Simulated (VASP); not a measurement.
**CsCdN3O6 with PBE: from relaxation to properties**

What structure does CsCdN3O6 take at this level, and what are its properties? The steps: full relaxation (PBE), second relaxation, density, ELF and potential (PBE), bands along the symmetry lines (PBE), density of states (PBE), field gradients at the nuclei (PBE), core levels (PBE), volume scan with PBE and fit for PBE. The start is a cell from a database of measured crystal structures.

Main program and level: VASP 6.6.1; PBE; plane waves and PAW (Cs_sv, Cd, O, N).

The database entry behind the starting cell is an old determination (1935), so it need not match the best structure at ambient conditions.

## 1. The starting structure

Before any relaxation, the start is as follows. The structure is cubic, space group Pm-3 (No. 200). The conventional cell has a = 5.390 Å, b = 5.390 Å, c = 5.390 Å, α = 90.00°, β = 90.00°, γ = 90.00°. Nearest to Cs lie 12 O at 2.99 Å. Nearest to Cd lie 6 N at 2.69 Å. O has 3 N at 1.40 to 2.99 Å and 2 Cs at 2.99 Å nearest. Nearest to N lie 2 O at 1.40 Å. Farther neighbours and most contacts between anions are not listed.

## 2. Full relaxation (PBE)

The start need not lie at this functional's minimum. ISIF = 3 frees volume, shape and positions, and EDIFFG sets the threshold on forces and stress at which the search stops. PBE, the usual starting point, adds the gradient of the density.

The input, INCAR:

```
SYSTEM = CsCdN3O6
PREC = Accurate
ENCUT = 520
EDIFF = 1E-06
NELM = 100
ISMEAR = -1
SIGMA = 0.05
LREAL = .FALSE.
ALGO = Normal
GGA = PE
NBANDS = 47
LORBIT = 11
LWAVE = .FALSE.
LCHARG = .FALSE.
KPAR = 4
IBRION = 2
NSW = 60
ISIF = 3
EDIFFG = -0.01
```

The input, POSCAR:

```
CsCdN3O6
1.0
    5.3900000000      0.0000000000      0.0000000000
    0.0000000000      5.3900000000      0.0000000000
    0.0000000000      0.0000000000      5.3900000000
Cs Cd O N
1 1 6 3
Direct
    0.0000000000      0.0000000000      0.0000000000
    0.5000000000      0.5000000000      0.5000000000
    0.7600000000      0.5000000000      0.0000000000
    0.2400000000      0.5000000000      0.0000000000
    0.5000000000      0.0000000000      0.7600000000
    0.5000000000      0.0000000000      0.2400000000
    0.0000000000      0.7600000000      0.5000000000
    0.0000000000      0.2400000000      0.5000000000
    0.5000000000      0.5000000000      0.0000000000
    0.5000000000      0.0000000000      0.5000000000
    0.0000000000      0.5000000000      0.5000000000
```

The input, KPOINTS:

```
Automatic mesh
0
Gamma
4 4 4
0 0 0
```

PAW data sets: Cs_sv, Cd, O and N (PBE family, release 64).

Started as:

```bash
> mpirun -np 4 vasp_std
```

What it wrote:

```text
[banner, memory and clock lines left out]
running    4 mpi-ranks, on    1 nodes
 distrk:  each k-point on    1 cores,    4 groups
 distr:  one band on    1 cores,    1 groups

 POSCAR found type information on POSCAR CsCdO N
 POSCAR found :  4 types and      11 ions
 LDA part: xc-table for (Slater+PW92), standard interpolation
 POSCAR, INCAR and KPOINTS ok, starting setup
 FFT: planning ... GRIDC
 FFT: planning ... GRID_SOFT
 FFT: planning ... GRID
 WAVECAR not read
 entering main loop
       N       E                     dE             d eps       ncg     rms          rms(c)
DAV:   1     0.500166581200E+03    0.50017E+03   -0.38460E+04  1034   0.146E+03
DAV:   2    -0.130016476171E+02   -0.51317E+03   -0.49767E+03  1246   0.337E+02
DAV:   3    -0.511725560428E+02   -0.38171E+02   -0.37302E+02  1147   0.959E+01
DAV:   4    -0.518496411657E+02   -0.67709E+00   -0.67317E+00  1224   0.126E+01
DAV:   5    -0.518636550134E+02   -0.14014E-01   -0.14000E-01  1208   0.170E+00    0.136E+01
DAV:   6    -0.490511389150E+02    0.28125E+01   -0.14364E+01  1414   0.288E+01    0.951E+00
DAV:   7    -0.483432966614E+02    0.70784E+00   -0.32869E+00  1213   0.104E+01    0.442E+00
DAV:   8    -0.482685096173E+02    0.74787E-01   -0.43451E-01  1188   0.402E+00    0.160E+00
DAV:   9    -0.482649741804E+02    0.35354E-02   -0.40385E-02  1245   0.125E+00    0.525E-01
DAV:  10    -0.482664124200E+02   -0.14382E-02   -0.72591E-03  1174   0.452E-01    0.160E-01
DAV:  11    -0.482666955902E+02   -0.28317E-03   -0.51025E-04  1236   0.113E-01    0.687E-02
DAV:  12    -0.482667739061E+02   -0.78316E-04   -0.85738E-05  1182   0.501E-02    0.212E-02
DAV:  13    -0.482667834555E+02   -0.95494E-05   -0.12482E-05  1182   0.201E-02    0.577E-03
DAV:  14    -0.482667844452E+02   -0.98976E-06   -0.28000E-06   933   0.100E-02
   1 F= -.48266784E+02 E0= -.48201068E+02  d E =-.482668E+02
 curvature:   0.00 expect dE= 0.000E+00 dE for cont linesearch  0.000E+00
 trial: gam= 0.00000 g(F)=  0.389E+01 g(S)=  0.504E+00 ort = 0.000E+00 (trialstep = 0.100E+01)
 search vector abs. value=  0.439E+01
 bond charge predicted
       N       E                     dE             d eps       ncg     rms          rms(c)
DAV:   1    -0.475133008857E+02    0.75348E+00   -0.99075E+02  1034   0.178E+02    0.141E+01
DAV:   2    -0.493966118628E+02   -0.18833E+01   -0.41671E+01  1104   0.351E+01    0.587E+00
DAV:   3    -0.490675417153E+02    0.32907E+00   -0.59974E-01  1229   0.489E+00    0.324E+00
DAV:   4    -0.489547740395E+02    0.11277E+00   -0.31150E-01  1198   0.297E+00    0.679E-01
DAV:   5    -0.489564516070E+02   -0.16776E-02   -0.30273E-02  1111   0.923E-01    0.277E-01
DAV:   6    -0.489566619839E+02   -0.21038E-03   -0.16366E-03  1246   0.212E-01    0.126E-01
DAV:   7    -0.489567523795E+02   -0.90396E-04   -0.27564E-04  1218   0.108E-01    0.337E-02
DAV:   8    -0.489567623677E+02   -0.99882E-05   -0.29518E-05  1222   0.324E-02    0.132E-02
DAV:   9    -0.489567634518E+02   -0.10841E-05   -0.50266E-06  1163   0.116E-02    0.461E-03
DAV:  10    -0.489567636883E+02   -0.23655E-06   -0.68402E-07   742   0.544E-03
   2 F= -.48956764E+02 E0= -.48876547E+02  d E =-.689979E+00
[... from here on, the cycles between the ionic steps are left out ...]
   3 F= -.50033666E+02 E0= -.49960914E+02  d E =-.176688E+01
   4 F= -.50034441E+02 E0= -.49961470E+02  d E =-.176766E+01
   5 F= -.50559993E+02 E0= -.50469147E+02  d E =-.525551E+00
   6 F= -.50415710E+02 E0= -.50279557E+02  d E =-.381268E+00
   7 F= -.50780091E+02 E0= -.50666600E+02  d E =-.745649E+00
   8 F= -.51003998E+02 E0= -.50884827E+02  d E =-.223907E+00
   9 F= -.51271194E+02 E0= -.51136990E+02  d E =-.491103E+00
  10 F= -.51271919E+02 E0= -.51136962E+02  d E =-.491828E+00
  11 F= -.51274855E+02 E0= -.51138986E+02  d E =-.293559E-02
  12 F= -.51278953E+02 E0= -.51140799E+02  d E =-.703377E-02
  13 F= -.51279206E+02 E0= -.51140359E+02  d E =-.728721E-02
 curvature:  -1.39 expect dE=-0.135E-02 dE for cont linesearch -0.845E-07
 trial: gam=-0.14151 g(F)=  0.585E-03 g(S)=  0.384E-03 ort = 0.743E-04 (trialstep = 0.255E+00)
 search vector abs. value=  0.277E-02
 bond charge predicted
       N       E                     dE             d eps       ncg     rms          rms(c)
DAV:   1    -0.512805181168E+02   -0.13110E-02   -0.27213E-02  1132   0.947E-01    0.236E-01
DAV:   2    -0.512794581996E+02    0.10599E-02   -0.30930E-03  1125   0.308E-01    0.675E-02
DAV:   3    -0.512793532839E+02    0.10492E-03   -0.37511E-04  1224   0.987E-02    0.354E-02
DAV:   4    -0.512793472066E+02    0.60774E-05   -0.22671E-05  1123   0.256E-02    0.197E-02
DAV:   5    -0.512793467483E+02    0.45827E-06   -0.87220E-06  1137   0.141E-02
  14 F= -.51279347E+02 E0= -.51140713E+02  d E =-.140407E-03
 trial-energy change:   -0.000140  1 .order   -0.000143   -0.000245   -0.000042
 step:   0.3088(harm=  0.3088)  dis= 0.00008  next Energy=   -51.279354 (dE=-0.148E-03)
 reached required accuracy - stopping structural energy minimisation
```

Wall time 2.1 min (4 MPI ranks of Intel Xeon 6975P-C (Granite Rapids), shared host); peak memory 1.2 GiB.

The logs omit lines about the potential files and the build; timing stands in the text.

From OUTCAR (step 2):

```text
ion  position               nearest neighbor table
   1  0.000  0.000  0.000-
   2  0.500  0.500  0.500-   9 2.69  10 2.69  11 2.69   9 2.69  10 2.69  11 2.69
   3  0.760  0.500  0.000-   9 1.40
   4  0.240  0.500  0.000-   9 1.40
   5  0.500  0.000  0.760-  10 1.40
   6  0.500  0.000  0.240-  10 1.40
   7  0.000  0.760  0.500-  11 1.40
   8  0.000  0.240  0.500-  11 1.40
   9  0.500  0.500  0.000-   3 1.40   4 1.40   2 2.69   2 2.69
  10  0.500  0.000  0.500-   5 1.40   6 1.40   2 2.69   2 2.69
  11  0.000  0.500  0.500-   7 1.40   8 1.40   2 2.69   2 2.69

  LATTYP: Found a simple cubic cell.
 ALAT       =     5.3900000000

 Subroutine GETGRP returns: Found 24 space group operations
 (whereof 24 operations were pure point group operations)

The static configuration has the point symmetry T_h .

 Found     11 irreducible k-points:

   k-points           NKPTS =     11   k-points in BZ     NKDIM =     11   number of bands    NBANDS=     47

   dimension x,y,z NGX =    40 NGY =   40 NGZ =   40
   dimension x,y,z NGXF=    80 NGYF=   80 NGZF=   80

   ENCUT  =  520.0 eV  38.22 Ry    6.18 a.u.  10.02 10.02 10.02*2*pi/ulx,y,z

   NELECT =      72.0000    total number of electrons

 k-points in reciprocal lattice and weights: Automatic mesh
   0.00000000  0.00000000  0.00000000       0.016
   0.25000000  0.00000000  0.00000000       0.094
   0.50000000  0.00000000  0.00000000       0.047
   0.25000000  0.25000000  0.00000000       0.188
   0.50000000  0.25000000  0.00000000       0.094
  -0.25000000  0.50000000  0.00000000       0.094
   0.50000000  0.50000000  0.00000000       0.047
   0.25000000  0.25000000  0.25000000       0.125
   0.50000000  0.25000000  0.25000000       0.188
   0.50000000  0.50000000  0.25000000       0.094
   0.50000000  0.50000000  0.50000000       0.016

 average (electrostatic) potential at core
       1 -50.2041       2 -39.5965       3 -77.3176       4 -77.3176       5 -77.3176
       6 -77.3176       7 -77.3176       8 -77.3176       9 -72.2859      10 -72.2859
      11 -72.2859

 E-fermi :   2.1975

 k-point     1 :       0.0000    0.0000    0.0000
  band No.  band energies     occupation
    ...
     33      -3.3362      2.00000
     34      -0.5941      2.00000
     35       2.1211      1.64353
     36       2.1211      1.64353
     37       2.1211      1.64353
     38       2.3976      0.03587
     39       2.3976      0.03587
     40       2.3976      0.03587
     41       3.7527      0.00000
     42       3.8396      0.00000
    ...

 k-point     2 :       0.2500    0.0000    0.0000
  band No.  band energies     occupation
    ...
     33      -3.3448      2.00000
     34      -0.2803      2.00000
     35       2.0853      1.80833
     36       2.1332      1.56694
     37       2.1825      1.14855
     38       2.2873      0.28456
     39       2.3454      0.09866
     40       2.3760      0.05475
     41       3.4254      0.00000
     42       4.0490      0.00000
    ...

 k-point     3 :       0.5000    0.0000    0.0000
  band No.  band energies     occupation
    ...
     33      -3.3485      2.00000
     34       0.1162      2.00000
     35       2.1128      1.68934
     36       2.1434      1.49332
     37       2.1679      1.28754
     38       2.2849      0.29664
     39       2.2957      0.24593
     40       2.3145      0.17569
     41       2.8870      0.00000
     42       4.2935      0.00000
    ...

  Total       -0.0296975     -0.0296975     -0.0296975     -0.0000000     -0.0000000     -0.0000000
  in kB       -0.2377222     -0.2377222     -0.2377222     -0.0000000     -0.0000000     -0.0000000
  external PRESSURE =      -0.2377222 kB  Pullay stress =       0.0000000 kB

  energy-cutoff  :      520.00
  volume of cell :      200.15
      direct lattice vectors                 reciprocal lattice vectors
     5.849518930  0.000000000  0.000000000     0.170954229 -0.000000000  0.000000000
     0.000000000  5.849518930  0.000000000    -0.000000000  0.170954229 -0.000000000
    -0.000000000  0.000000000  5.849518930    -0.000000000 -0.000000000  0.170954229

 POSITION                                       TOTAL-FORCE (eV/Angst)
 -----------------------------------------------------------------------------------
      0.00000      0.00000      0.00000         0.000000      0.000000      0.000000
      2.92476      2.92476      2.92476         0.000000      0.000000      0.000000
      4.17085      2.92476      0.00000        -0.008500     -0.000000     -0.000000
      1.67867      2.92476      0.00000         0.008500      0.000000      0.000000
      2.92476      0.00000      4.17085         0.000000     -0.000000     -0.008500
      2.92476      0.00000      1.67867         0.000000      0.000000      0.008500
      0.00000      4.17085      2.92476         0.000000     -0.008500     -0.000000
      0.00000      1.67867      2.92476         0.000000      0.008500      0.000000
      2.92476      2.92476      0.00000         0.000000      0.000000      0.000000
      2.92476      0.00000      2.92476         0.000000      0.000000      0.000000
      0.00000      2.92476      2.92476         0.000000      0.000000      0.000000
 -----------------------------------------------------------------------------------
    total drift:                               -0.000000      0.000000     -0.000000

  FREE ENERGIE OF THE ION-ELECTRON SYSTEM (eV)
  ---------------------------------------------------
  free  energy   TOTEN  =       -51.2793467483 eV

  energy  without entropy=      -51.0020802189  energy(sigma->0) =      -51.14071348

 reached required accuracy - stopping structural energy minimisation

 total charge
# of ion       s       p       d       tot
------------------------------------------
    1        1.837   4.716   0.018   6.571
    2        0.779   0.033   9.526  10.338
    3        1.615   3.378   0.000   4.992
    4        1.615   3.378   0.000   4.992
    5        1.615   3.378   0.000   4.992
    6        1.615   3.378   0.000   4.992
    7        1.615   3.378   0.000   4.992
    8        1.615   3.378   0.000   4.992
    9        1.188   2.601   0.000   3.788
   10        1.188   2.601   0.000   3.788
   11        1.188   2.601   0.000   3.788
--------------------------------------------------
tot         15.867  32.817   9.544  58.229

[... 3 further parts left out ...]
```

CONTCAR:

```
CsCdN3O6
   1.00000000000000
     5.8495189303194852    0.0000000000000000    0.0000000000000000
     0.0000000000000000    5.8495189303194852    0.0000000000000000
    -0.0000000000000000    0.0000000000000000    5.8495189303194861
  Cs              Cd              O               N
     1     1     6     3
Direct
     0.0000000000000000    0.0000000000000000    0.0000000000000000
     0.5000000000000000    0.5000000000000000    0.5000000000000000
     0.7130246485655150    0.5000000000000000    0.0000000000000000
     0.2869753514344852    0.5000000000000000    0.0000000000000000
     0.5000000000000000    0.0000000000000000    0.7130246485655150
     0.5000000000000000    0.0000000000000000    0.2869753514344852
     0.0000000000000000    0.7130246485655150    0.5000000000000000
     0.0000000000000000    0.2869753514344852    0.5000000000000000
     0.5000000000000000    0.5000000000000000    0.0000000000000000
     0.5000000000000000    0.0000000000000000    0.5000000000000000
     0.0000000000000000    0.5000000000000000    0.5000000000000000
```

The run has no spin, yet a partly filled p shell of the light anion may carry a moment. The k-mesh is coarse for a metal. After so large a change of volume the plane waves of the start cell no longer fit, so the final stress carries a basis-set error. The run keeps the 24 symmetry operations of its start, so it cannot find a distortion of lower symmetry.

Relaxation path:

```csv
step,energy less that of the first step (eV),largest force (eV/Å),pressure (GPa),volume (Å³)
1,0.0000,3.6651,-6.33,156.59
2,-0.6900,4.5592,23.69,144.18
3,-1.7669,0.6409,6.97,148.72
4,-1.7677,0.5168,7.40,148.56
5,-2.2932,0.3306,7.17,159.46
6,-2.1489,4.8875,11.16,190.62
7,-2.5133,2.1620,8.86,173.04
8,-2.7372,1.4728,6.20,178.96
9,-3.0044,0.1884,0.10,196.00
10,-3.0051,0.2678,-0.19,196.94
11,-3.0081,0.2183,-0.18,197.75
12,-3.0122,0.0864,-0.15,199.82
13,-3.0124,0.0449,-0.14,200.46
14,-3.0126,0.0085,-0.02,200.15
```

```csv
"conventional cell, symmetrised",before,after,change
a (Å),5.390,5.850,+8.5 %
b (Å),5.390,5.850,+8.5 %
c (Å),5.390,5.850,+8.5 %
volume (Å³/atom),14.24,18.20,+27.8 %
```

The atoms that moved most (Å, as changes of fractional coordinates times the final cell):

```
atom      dx      dy      dz  length
  O4   0.275   0.000   0.000   0.275
  O6   0.000   0.000   0.275   0.275
  O8   0.000   0.275   0.000   0.275
  O3  -0.275   0.000   0.000   0.275
  O5   0.000   0.000  -0.275   0.275
  O7   0.000  -0.275   0.000   0.275
```

Final coordinates:

```xyz
11
Lattice="5.8495 0.0000 0.0000 0.0000 5.8495 0.0000 0.0000 0.0000 5.8495" Properties=species:S:1:pos:R:3 pbc="T T T"
Cs    0.0000    0.0000    0.0000
Cd    2.9248    2.9248    2.9248
O     4.1709    2.9248    0.0000
O     1.6787    2.9248    0.0000
O     2.9248    0.0000    4.1709
O     2.9248    0.0000    1.6787
O     0.0000    4.1709    2.9248
O     0.0000    1.6787    2.9248
N     2.9248    2.9248    0.0000
N     2.9248    0.0000    2.9248
N     0.0000    2.9248    2.9248
```

This step gave:

| Quantity | Value |
| --- | --- |
| electrons | 72 |
| bands | 47 |
| irreducible k-points | 11 |
| symmetry operations | 24 |
| free energy (TOTEN) | -51.2793 eV |
| energy at zero smearing | -51.1407 eV |
| Fermi energy | 2.197 eV |
| pressure | -0.02377 GPa |
| metallic | yes |
| SCF cycles over all ionic steps | 126 |

It ends with a largest force of 0.009 eV/Å and a pressure of -0.02 GPa. The volume lies +27.8 % from that of the database's start. That is far more than a functional's usual error.

[end of part 1 of 7]

[Lines on the potential files, build, host, timing and source positions are cut from VASP's logs without a mark.]

[Logs are printed without paths, hosts, clocks, repeated set-up lines and the standing remarks that a program may print on its own settings, such as how far it seeks lower states.]

[Hosts, paths, dates, database ids (printed as entryN), source tags and the programs' standing remarks are cut or masked in the printed files.]

[A measured line is paired with the nearest computed mode of its activity, which favours agreement.]

[In band tables of VASP the shares of atoms and orbitals are scaled to a sum of 1 inside the atoms' spheres.]
